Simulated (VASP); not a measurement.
# BaZn (Pm-3m) in VASP: single point with PBEsol

Aim: the single point of BaZn with PBEsol.

Program: VASP 6.6.1. These are calculated values, not measurements. Logs are shortened: lines on timing, memory, paths and dates and some standing lists are left out, and cuts for length are marked.

**1. The cell of the first run**

Symmetry: Pm-3m, No. 221, cubic system. Conventional cell: a = 3.993 Å, b = 3.993 Å, c = 3.993 Å, α = 90.00°, β = 90.00°, γ = 90.00°. Within 4.5 Å of Ba (site symmetry m-3m) lie 8 Zn at 3.46 Å and 6 Ba at 3.99 Å. Zn (site symmetry m-3m) has 8 Ba at 3.46 Å and 6 Zn at 3.99 Å within 4.5 Å.

**2. Single point, PBEsol**

The input, INCAR:

```
PREC = Accurate ; ENCUT = 520
EDIFF = 1E-6 ; ISMEAR = -1
SIGMA = 0.1 ; LREAL = F
LASPH = T ; NELM = 100
ALGO = Normal ; ISIF = 2
LWAVE = F ; LCHARG = F
GGA = PS ; NBANDS = 18
```

The input, KPOINTS:

```
Automatic mesh
0
Gamma
  10 10 10
```

The input, POSCAR:

```
BaZn
1.0
    3.9932594845      0.0000000000      0.0000000000
    0.0000000000      3.9932594845      0.0000000000
    0.0000000000      0.0000000000      3.9932594845
Ba Zn
1 1
Direct
    0.0000000000      0.0000000000      0.0000000000
    0.5000000000      0.5000000000      0.5000000000
```

Potentials or basis: VASP PAW PBE potentials, release 64 (Ba_sv, Zn).

Launch:

```console
$ cat potpaw_PBE.64/Ba_sv/POTCAR potpaw_PBE.64/Zn/POTCAR > POTCAR
$ mpirun -np 1 vasp_std > vasp.out
```

OUTCAR:

```text
PREC = Accurate
   ENCUT = 520
   EDIFF = 1E-6
   ISMEAR = -1
   LREAL = F
   LASPH = T
   NELM = 100
   ISIF = 2
   GGA = PS

 ion  position               nearest neighbor table
   1  0.000  0.000  0.000-   2 3.46   2 3.46   2 3.46   2 3.46   2 3.46   2 3.46   2 3.46   2 3.46

   2  0.500  0.500  0.500-   1 3.46   1 3.46   1 3.46   1 3.46   1 3.46   1 3.46   1 3.46   1 3.46

  LATTYP: Found a simple cubic cell.
 ALAT       =     3.9932594845

  Lattice vectors:

 A1 = (   3.9932594845,   0.0000000000,   0.0000000000)
 A2 = (   0.0000000000,   3.9932594845,   0.0000000000)
 A3 = (   0.0000000000,   0.0000000000,   3.9932594845)

Analysis of symmetry for initial positions (statically):
=====================================================================
 Subroutine PRICEL returns:
 Original cell was already a primitive cell.

 Routine SETGRP: Setting up the symmetry group for a
 simple cubic supercell.

 Subroutine GETGRP returns: Found 48 space group operations
 (whereof 48 operations were pure point group operations)
 out of a pool of 48 trial point group operations.

The static configuration has the point symmetry O_h .

Analysis of symmetry for dynamics (positions and initial velocities):
=====================================================================
 Subroutine PRICEL returns:
 Original cell was already a primitive cell.

 Routine SETGRP: Setting up the symmetry group for a
 simple cubic supercell.

 Subroutine GETGRP returns: Found 48 space group operations
 (whereof 48 operations were pure point group operations)
 out of a pool of 48 trial point group operations.

The dynamic configuration has the point symmetry O_h .

 Subroutine INISYM returns: Found 48 space group operations
 (whereof 48 operations are pure point group operations),
 and found     1 'primitive' translations

----------------------------------------------------------------------------------------

                                     Primitive cell

  volume of cell :      63.6770

  direct lattice vectors                    reciprocal lattice vectors
     3.993259484  0.000000000  0.000000000     0.250421993  0.000000000  0.000000000
     0.000000000  3.993259484  0.000000000     0.000000000  0.250421993  0.000000000
     0.000000000  0.000000000  3.993259484     0.000000000  0.000000000  0.250421993

  length of vectors
     3.993259484  3.993259484  3.993259484     0.250421993  0.250421993  0.250421993
[... 78 lines left out ...]
   LASPH  =      T    aspherical Exc in radial PAW
   ENCUT  =  520.0 eV  38.22 Ry    6.18 a.u.   7.42  7.42  7.42*2*pi/ulx,y,z
   NELM   =    100;   NELMIN=  2; NELMDL= -5     # of ELM steps
   EDIFF  = 0.1E-05   stopping-criterion for ELM
   LREAL  =      F    real-space projection
   EDIFFG = 0.1E-04   stopping-criterion for IOM
   NSW    =      0    number of steps for IOM
   IBRION =     -1    ionic relax: 0-MD 1-quasi-New 2-CG
   NFREE  =      0    steps in history (QN), initial steepest desc. (CG)
   ISIF   =      2    stress and relaxation
   ISYM   =      2    0-nonsym 1-usesym 2-fastsym
   POTIM  = 0.5000    time-step for ionic-motion
   TEBEG  =    0.0;   TEEND  =   0.0 temperature during run
   PSTRESS=    0.0 pullay stress
   NELECT =      22.0000    total number of electrons
   NUPDOWN=      -1.0000    fix difference up-down
   EMIN   =  10.00;   EMAX   =-10.00  energy-range for DOS
   EFERMI =   0.00;   METHOD = LEGACY
   ISMEAR =    -1;   SIGMA  =   0.10  broadening in eV -4-tet -1-fermi 0-gaus
   EFERMI_NEDOS =   21; number of points for ismear=-14 and -15
   IALGO  =     38    algorithm
   IMIX   =      4    mixing-type and parameters
     AMIX     =   0.40;   BMIX     =  1.00
     AMIX_MAG =   1.60;   BMIX_MAG =  1.00
  volume/ion in A,a.u.               =      31.84       214.86
  Fermi-wavevector in a.u.,A,eV,Ry     =   1.148739  2.170803 17.954279  1.319602
  Thomas-Fermi vector in A             =   2.285413
   LORBIT       =      0    0 simple, 1 ext, 2 COOP (PROOUT), +10 PAW based schemes
   GGA     = PS    functional components
   LHFCALC =     F    Hartree Fock is set to
   AEXX    =    0.0000 exact exchange contribution
   IVDW    =     0    specifies the selected vdW correction
   LEPSILON=     F    determine dielectric tensor
   LRPA    =     F    only Hartree local field effects (RPA)
 non-spin polarized calculation
  energy-cutoff  :      520.00
  volume of cell :       63.68
 maximum number of plane-waves:      1743
 NGX is ok and might be reduce to    30
   NGX = 15   NGY = 15   NGZ = 15

 number of electron      22.0000037 magnetization

 Free energy of the ion-electron system (eV)
  ---------------------------------------------------
  ext. energy  EPLUGINS =         0.00000000
  ---------------------------------------------------
  free energy    TOTEN  =        -3.99236721 eV

  energy without entropy =       -3.94206635  energy(sigma->0) =       -3.96721678

 E-fermi :   2.2758     XC(G=0):  -9.2703

 val. band max:        2.2476717534   @ k =   0.4000   0.4000   0.2000
 cond. band min:       2.3091807148   @ k =   0.5000   0.4000   0.4000
 fundamental gap:      0.0615089614
 Fermi energy:         2.2758357647

 k-point     1 :       0.0000    0.0000    0.0000
  band No.  band energies     occupation
      1     -25.8598      2.00000
      2     -10.7830      2.00000
      3     -10.7830      2.00000
      4     -10.7830      2.00000
      5      -4.7406      2.00000
      6      -4.7406      2.00000
[... 481 lines left out ...]
      5      -4.7136      2.00000
      6      -4.6741      2.00000
[... 10 lines left out ...]
     17       9.1301      0.00000
     18       9.8335      0.00000

 [... further k-points ...]

------------------------ aborting loop because EDIFF is reached ----------------------------------------

  FORCE on cell =-STRESS in cart. coord.  units (eV):
  Direction    XX          YY          ZZ          XY          YZ          ZX
  --------------------------------------------------------------------------------------
  -------------------------------------------------------------------------------------
  Total        0.1592490      0.1592490      0.1592490     -0.0000000      0.0000000      0.0000000
  in kB        4.0068647      4.0068647      4.0068647     -0.0000000      0.0000000      0.0000000
  external PRESSURE =       4.0068647 kB  Pullay stress =       0.0000000 kB

 VOLUME and BASIS-vectors are now :
 -----------------------------------------------------------------------------
  energy-cutoff  :      520.00
  volume of cell :       63.68
      direct lattice vectors                 reciprocal lattice vectors
     3.993259484  0.000000000  0.000000000     0.250421993  0.000000000  0.000000000
     0.000000000  3.993259484  0.000000000     0.000000000  0.250421993  0.000000000
     0.000000000  0.000000000  3.993259484     0.000000000  0.000000000  0.250421993

 POSITION                                       TOTAL-FORCE (eV/Angst)
 -----------------------------------------------------------------------------------
      0.00000      0.00000      0.00000         0.000000      0.000000      0.000000
      1.99663      1.99663      1.99663         0.000000      0.000000      0.000000
 -----------------------------------------------------------------------------------
    total drift:                                0.000000      0.000000      0.000000

  FREE ENERGIE OF THE ION-ELECTRON SYSTEM (eV)
  ---------------------------------------------------
  free  energy   TOTEN  =        -3.9923672053 eV

  energy  without entropy=       -3.9420663471  energy(sigma->0) =       -3.96721678
```

stdout:

```text
POSCAR found type information on POSCAR BaZn
 POSCAR found :  2 types and       2 ions
 scaLAPACK will be used
 -----------------------------------------------------------------------------
|                                                                             |
|                                                                             |
|     You enforced a specific xc type in the INCAR file but a different       |
|     I HOPE YOU KNOW WHAT YOU ARE DOING!                                     |
|                                                                             |
 -----------------------------------------------------------------------------

 LDA part: xc-table for (Slater+PW92), standard interpolation
 POSCAR, INCAR and KPOINTS ok, starting setup
 FFT: planning ... GRIDC
 FFT: planning ... GRID_SOFT
 FFT: planning ... GRID
 WAVECAR not read
 entering main loop
```

Wall time 39 s (1 thread of Oxide Virtual Turin-like, shared host); peak memory 0.18 GiB.

Results:

- Free energy: -3.9924 eV
- Pressure: 0.4 GPa
- Band gap on the k mesh: zero (bands 11 and 12 overlap by 2.27 eV)

Caveat: the PAW data sets were made with another functional, which shifts forces and pressure a little; spin-orbit coupling is left out, which moves the levels of the heavy elements.

The gap in the log of VASP goes by the Fermi energy; the results here count the filled bands.